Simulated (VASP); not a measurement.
# CaHBr (P4/nmm) in VASP: single point with r2SCAN

Aim: the single point of CaHBr with r2SCAN.

All numbers are computed with VASP 6.6.1; they aren't measurements. Logs are shortened: lines on timing, memory, paths and dates and some standing lists are left out, and cuts for length are marked.

**1. The cell of the first run**

The structure is tetragonal, space group P4/nmm (No. 129). Conventional cell: a = 3.831 Å, b = 3.831 Å, c = 7.856 Å, α = 90.00°, β = 90.00°, γ = 90.00°. Within 2.9 Å of Ca (site symmetry 4mm) lie 4 H at 2.21 Å. H (site symmetry -4m2) has 4 Ca at 2.21 Å and 4 H at 2.71 Å within 2.9 Å. Br (site symmetry 4mm) has 5 Ca at 3.09 to 3.69 Å and 4 H at 3.22 Å and 8 Br at 3.80 to 3.83 Å within 4.1 Å.

**2. Single point, r2SCAN**

POSCAR reads:

```
CaHBr
1.0
    3.8310630000      0.0000000000      0.0000000000
    0.0000000000      3.8310630000      0.0000000000
    0.0000000000      0.0000000000      7.8557640000
Ca H Br
2 2 2
Direct
    0.0000000000      0.5000000000      0.1400000000
    0.5000000000      0.0000000000      0.8600000000
    0.0000000000      0.0000000000      0.0000000000
    0.5000000000      0.5000000000      0.0000000000
    0.0000000000      0.5000000000      0.6700000000
    0.5000000000      0.0000000000      0.3300000000
```

INCAR.step1 reads:

```
PREC = Accurate ; ENCUT = 520
ISMEAR = -1 ; SIGMA = 0.0161
LREAL = False ; LASPH = True
NELM = 80 ; NBANDS = 27
GGA = PE ; ALGO = Normal
EDIFF = 1E-4 ; LWAVE = True
LCHARG = False
```

INCAR.step2 reads:

```
PREC = Accurate ; ENCUT = 520
EDIFF = 1E-7 ; ISMEAR = -1
SIGMA = 0.0161 ; LREAL = False
LASPH = True ; NELM = 80
ALGO = Normal ; ISIF = 2
LWAVE = False ; LCHARG = False
METAGGA = R2SCAN ; LMIXTAU = True
NBANDS = 27 ; ISTART = 1
```

KPOINTS reads:

```
Automatic mesh
0
Gamma
  7 7 4
```

Potentials or basis: VASP PAW PBE potentials, release 64 (Ca_sv, H, Br).

Command:

```bash
$ cat potpaw_PBE.64/Ca_sv/POTCAR potpaw_PBE.64/H/POTCAR potpaw_PBE.64/Br/POTCAR > POTCAR
$ cp INCAR.step1 INCAR
$ mpirun -np 1 vasp_std > vasp.out
$ cp INCAR.step2 INCAR
$ mpirun -np 1 vasp_std > vasp.out
```

OUTCAR:

```text
PREC = Accurate
   ENCUT = 520
   EDIFF = 1E-7
   ISMEAR = -1
   LREAL = False
   LASPH = True
   NELM = 80
   ISIF = 2
   METAGGA = R2SCAN
   ISTART = 1

 ion  position               nearest neighbor table
   1  0.000  0.500  0.140-
   2  0.500  0.000  0.860-
   3  0.000  0.000  0.000-
   4  0.500  0.500  0.000-
   5  0.000  0.500  0.670-
   6  0.500  0.000  0.330-

  LATTYP: Found a simple tetragonal cell.
 ALAT       =     3.8310630000
 C/A-ratio  =     2.0505441962

  Lattice vectors:

 A1 = (   3.8310630000,   0.0000000000,   0.0000000000)
 A2 = (   0.0000000000,   3.8310630000,   0.0000000000)
 A3 = (   0.0000000000,   0.0000000000,   7.8557640000)

Analysis of symmetry for initial positions (statically):
=====================================================================
 Subroutine PRICEL returns:
 Original cell was already a primitive cell.

 Routine SETGRP: Setting up the symmetry group for a
 simple tetragonal supercell.

 Subroutine GETGRP returns: Found 16 space group operations
 (whereof  8 operations were pure point group operations)
 out of a pool of 16 trial point group operations.

The static configuration has the point symmetry D_2d.
 The point group associated with its full space group is D_4h.

Analysis of symmetry for dynamics (positions and initial velocities):
=====================================================================
 Subroutine PRICEL returns:
 Original cell was already a primitive cell.

 Routine SETGRP: Setting up the symmetry group for a
 simple tetragonal supercell.

 Subroutine GETGRP returns: Found 16 space group operations
 (whereof  8 operations were pure point group operations)
 out of a pool of 16 trial point group operations.

The dynamic configuration has the point symmetry D_2d.
 The point group associated with its full space group is D_4h.

 Subroutine INISYM returns: Found 16 space group operations
 (whereof  8 operations are pure point group operations),
 and found     1 'primitive' translations

----------------------------------------------------------------------------------------

                                     Primitive cell

  volume of cell :     115.2994

  direct lattice vectors                    reciprocal lattice vectors
     3.831063000  0.000000000  0.000000000     0.261024160  0.000000000  0.000000000
     0.000000000  3.831063000  0.000000000     0.000000000  0.261024160  0.000000000
     0.000000000  0.000000000  7.855764000     0.000000000  0.000000000  0.127295066

  length of vectors
     3.831063000  3.831063000  7.855764000     0.261024160  0.261024160  0.127295066

  position of ions in fractional coordinates (direct lattice)
     0.000000000  0.500000000  0.140000000
     0.500000000  0.000000000  0.860000000
     0.000000000  0.000000000  0.000000000
     0.500000000  0.500000000  0.000000000
     0.000000000  0.500000000  0.670000000
     0.500000000  0.000000000  0.330000000

  ion indices of the primitive-cell ions
   primitive index   ion index
                 1           1
                 2           2
                 3           3
                 4           4
                 5           5
                 6           6

----------------------------------------------------------------------------------------

 KPOINTS: Automatic mesh

Automatic generation of k-mesh.
 Grid dimensions read from file:
 generate k-points for:    7    7    4

 Generating k-lattice:

  Cartesian coordinates                     Fractional coordinates (reciprocal lattice)
     0.037289166  0.000000000  0.000000000     0.142857143  0.000000000  0.000000000
     0.000000000  0.037289166  0.000000000     0.000000000  0.142857143  0.000000000
     0.000000000  0.000000000  0.031823767     0.000000000  0.000000000  0.250000000

  Length of vectors
     0.037289166  0.037289166  0.031823767

  Shift w.r.t. Gamma in fractional coordinates (k-lattice)
     0.000000000  0.000000000  0.000000000

 Subroutine IBZKPT returns following result:
 ===========================================

 Found     30 irreducible k-points:

 Following reciprocal coordinates:
            Coordinates               Weight
  0.000000  0.000000  0.000000      1.000000
  0.142857  0.000000  0.000000      4.000000
  0.285714  0.000000  0.000000      4.000000
  0.428571  0.000000  0.000000      4.000000
  0.142857  0.142857  0.000000      4.000000
  0.285714  0.142857  0.000000      8.000000
[... 16 lines left out ...]
  0.285714  0.000000  0.500000      4.000000
  0.428571  0.000000  0.500000      4.000000
 [... further k-points ...]
   k-points           NKPTS =     30   k-points in BZ     NKDIM =     30   number of bands    NBANDS=     27
   number of dos      NEDOS =    301   number of ions     NIONS =      6
   total plane-waves  NPLWV =  47040
   dimension x,y,z NGX =    28 NGY =   28 NGZ =   60
   dimension x,y,z NGXF=    56 NGYF=   56 NGZF=  120
   ions per type =               2   2   2
   NGX,Y,Z   is equivalent  to a cutoff of  12.15, 12.15, 12.70 a.u.
   NGXF,Y,Z  is equivalent  to a cutoff of  24.30, 24.30, 25.39 a.u.
 SYSTEM =  unknown system
   PREC   = accura    normal or accurate (medium, high low for compatibility)
   ISTART =      1    job   : 0-new  1-cont  2-samecut
   ICHARG =      0    charge: 1-file 2-atom 10-const
   ISPIN  =      1    spin polarized calculation?
   LNONCOLLINEAR =      F non collinear calculations
   LSORBIT =      F    spin-orbit coupling
   LASPH  =      T    aspherical Exc in radial PAW
   ENCUT  =  520.0 eV  38.22 Ry    6.18 a.u.   7.12  7.12 14.61*2*pi/ulx,y,z
   NELM   =     80;   NELMIN=  2; NELMDL=  0     # of ELM steps
   EDIFF  = 0.1E-06   stopping-criterion for ELM
   LREAL  =      F    real-space projection
   EDIFFG = 0.1E-05   stopping-criterion for IOM
   NSW    =      0    number of steps for IOM
   IBRION =     -1    ionic relax: 0-MD 1-quasi-New 2-CG
   NFREE  =      0    steps in history (QN), initial steepest desc. (CG)
   ISIF   =      2    stress and relaxation
   ISYM   =      2    0-nonsym 1-usesym 2-fastsym
   POTIM  = 0.5000    time-step for ionic-motion
   TEBEG  =    0.0;   TEEND  =   0.0 temperature during run
   PSTRESS=    0.0 pullay stress
   NELECT =      36.0000    total number of electrons
   NUPDOWN=      -1.0000    fix difference up-down
   EMIN   =  10.00;   EMAX   =-10.00  energy-range for DOS
   EFERMI =   0.00;   METHOD = LEGACY
   ISMEAR =    -1;   SIGMA  =   0.02  broadening in eV -4-tet -1-fermi 0-gaus
   EFERMI_NEDOS =   21; number of points for ismear=-14 and -15
   IALGO  =     38    algorithm
   IMIX   =      4    mixing-type and parameters
     AMIX     =   0.40;   BMIX     =  1.00
     AMIX_MAG =   1.60;   BMIX_MAG =  1.00
  volume/ion in A,a.u.               =      19.22       129.68
  Fermi-wavevector in a.u.,A,eV,Ry     =   1.110623  2.098773 16.782561  1.233483
  Thomas-Fermi vector in A             =   2.247177
   LORBIT       =      0    0 simple, 1 ext, 2 COOP (PROOUT), +10 PAW based schemes
   METAGGA = R2SCAN    functional components
   LHFCALC =     F    Hartree Fock is set to
   AEXX    =    0.0000 exact exchange contribution
   IVDW    =     0    specifies the selected vdW correction
   LEPSILON=     F    determine dielectric tensor
   LRPA    =     F    only Hartree local field effects (RPA)
 non-spin polarized calculation
  energy-cutoff  :      520.00
  volume of cell :      115.30
 maximum number of plane-waves:      3124
   NGX = 15   NGY = 15   NGZ = 29

 number of electron      36.0000009 magnetization

 Free energy of the ion-electron system (eV)
  ---------------------------------------------------
  ext. energy  EPLUGINS =         0.00000000
  ---------------------------------------------------
  free energy    TOTEN  =       -56.40738250 eV

  energy without entropy =      -56.40738250  energy(sigma->0) =      -56.40738250

 E-fermi :   1.3178     XC(G=0):  -9.4123

 val. band max:        0.9078559231   @ k =   0.0000   0.0000   0.5000
 cond. band min:       5.2913430860   @ k =   0.4286   0.4286   0.0000
 fundamental gap:      4.3834871628
 Fermi energy:         1.3177672478

 k-point     1 :       0.0000    0.0000    0.0000
  band No.  band energies     occupation
      1     -39.6992      2.00000
      2     -39.6550      2.00000
      3     -19.9853      2.00000
      4     -19.8196      2.00000
      5     -19.8196      2.00000
      6     -19.8045      2.00000
[... 19 lines left out ...]
     26       8.3208      0.00000
     27       8.5697      0.00000

 k-point     2 :       0.1429    0.0000    0.0000
  band No.  band energies     occupation
      1     -39.6956      2.00000
      2     -39.6558      2.00000
      3     -19.9809      2.00000
      4     -19.8728      2.00000
      5     -19.8123      2.00000
      6     -19.7764      2.00000
[... 19 lines left out ...]
     26       8.1513      0.00000
     27       8.3783      0.00000

 k-point     3 :       0.2857    0.0000    0.0000
  band No.  band energies     occupation
      1     -39.6863      2.00000
      2     -39.6587      2.00000
      3     -19.9794      2.00000
      4     -19.9410      2.00000
      5     -19.7929      2.00000
      6     -19.7767      2.00000
[... 19 lines left out ...]
     26       8.0952      0.00000
     27       8.6483      0.00000

 k-point     4 :       0.4286    0.0000    0.0000
  band No.  band energies     occupation
      1     -39.6749      2.00000
      2     -39.6651      2.00000
      3     -19.9920      2.00000
      4     -19.9867      2.00000
      5     -19.7871      2.00000
      6     -19.7745      2.00000
[... 19 lines left out ...]
     26       8.2621      0.00000
     27       8.5236      0.00000
[... 516 lines left out ...]
      4     -19.8736      2.00000
      5     -19.8122      2.00000
      6     -19.7770      2.00000
[... 19 lines left out ...]
     26       8.2565      0.00000
     27       8.4420      0.00000

 k-point    23 :       0.2857    0.0000    0.5000
  band No.  band energies     occupation
      1     -39.6863      2.00000
      2     -39.6588      2.00000
      3     -19.9793      2.00000
      4     -19.9419      2.00000
      5     -19.7928      2.00000
      6     -19.7759      2.00000
[... 19 lines left out ...]
     26       8.1223      0.00000
     27       8.6126      0.00000

 k-point    24 :       0.4286    0.0000    0.5000
  band No.  band energies     occupation
      1     -39.6749      2.00000
      2     -39.6651      2.00000
      3     -19.9925      2.00000
      4     -19.9875      2.00000
      5     -19.7863      2.00000
      6     -19.7741      2.00000
[... 19 lines left out ...]
     26       8.2526      0.00000
     27       8.3620      0.00000

 [... further k-points ...]
[... 5 lines left out ...]
  --------------------------------------------------------------------------------------
  -------------------------------------------------------------------------------------
  Total        1.4061846      1.4061846      1.1914294      0.0000000      0.0000000     -0.0000000
  in kB       19.5400603     19.5400603     16.5558654      0.0000000      0.0000000     -0.0000000
  external PRESSURE =      18.5453287 kB  Pullay stress =       0.0000000 kB

 VOLUME and BASIS-vectors are now :
 -----------------------------------------------------------------------------
  energy-cutoff  :      520.00
  volume of cell :      115.30
      direct lattice vectors                 reciprocal lattice vectors
     3.831063000  0.000000000  0.000000000     0.261024160  0.000000000  0.000000000
     0.000000000  3.831063000  0.000000000     0.000000000  0.261024160  0.000000000
     0.000000000  0.000000000  7.855764000     0.000000000  0.000000000  0.127295066

 POSITION                                       TOTAL-FORCE (eV/Angst)
 -----------------------------------------------------------------------------------
      0.00000      1.91553      1.09981         0.000000      0.000000      1.336389
      1.91553      0.00000      6.75596        -0.000000      0.000000     -1.336389
      0.00000      0.00000      0.00000        -0.000000      0.000000     -0.000000
      1.91553      1.91553      0.00000        -0.000000     -0.000000     -0.000000
      0.00000      1.91553      5.26336        -0.000000      0.000000      0.527272
      1.91553      0.00000      2.59240         0.000000     -0.000000     -0.527272
 -----------------------------------------------------------------------------------
    total drift:                                0.000000      0.000000      0.000000

  FREE ENERGIE OF THE ION-ELECTRON SYSTEM (eV)
  ---------------------------------------------------
  free  energy   TOTEN  =       -56.4073825020 eV

  energy  without entropy=      -56.4073825020  energy(sigma->0) =      -56.40738250
```

Run time: 8.2 min. Hardware: 1 thread of Oxide Virtual Turin-like, shared host; peak memory 0.24 GiB.

Results:

* Free energy: -56.4074 eV
* Pressure: 1.9 GPa
* Largest force: 1.336 eV/Å
* Band gap on the k mesh: 4.38 eV, indirect (least direct gap 4.69 eV)

Forces in eV/Å, atoms in the order of the input:
```
Ca   0.000  0.000  1.336
Ca   0.000  0.000 -1.336
H    0.000  0.000  0.000
H    0.000  0.000  0.000
Br   0.000  0.000  0.527
Br   0.000  0.000 -0.527
```

Levels at points of the mesh, in eV from the valence-band top:
```tsv
k point	band 15	band 16	band 17	band 18	band 19	band 20	band 21	band 22
(0.00, 0.00, 0.00)	-1.07	-1.07	-0.64	-0.64	4.69	4.77	5.49	5.49
(0.00, 0.00, 0.50)	-1.09	-0.61	-0.61	0.00	4.69	4.77	5.48	5.48
```

Caveat: the PAW data sets were made with another functional, which shifts forces and pressure a little. r2SCAN opens gaps a little over a GGA but as a rule still falls short of measured ones.
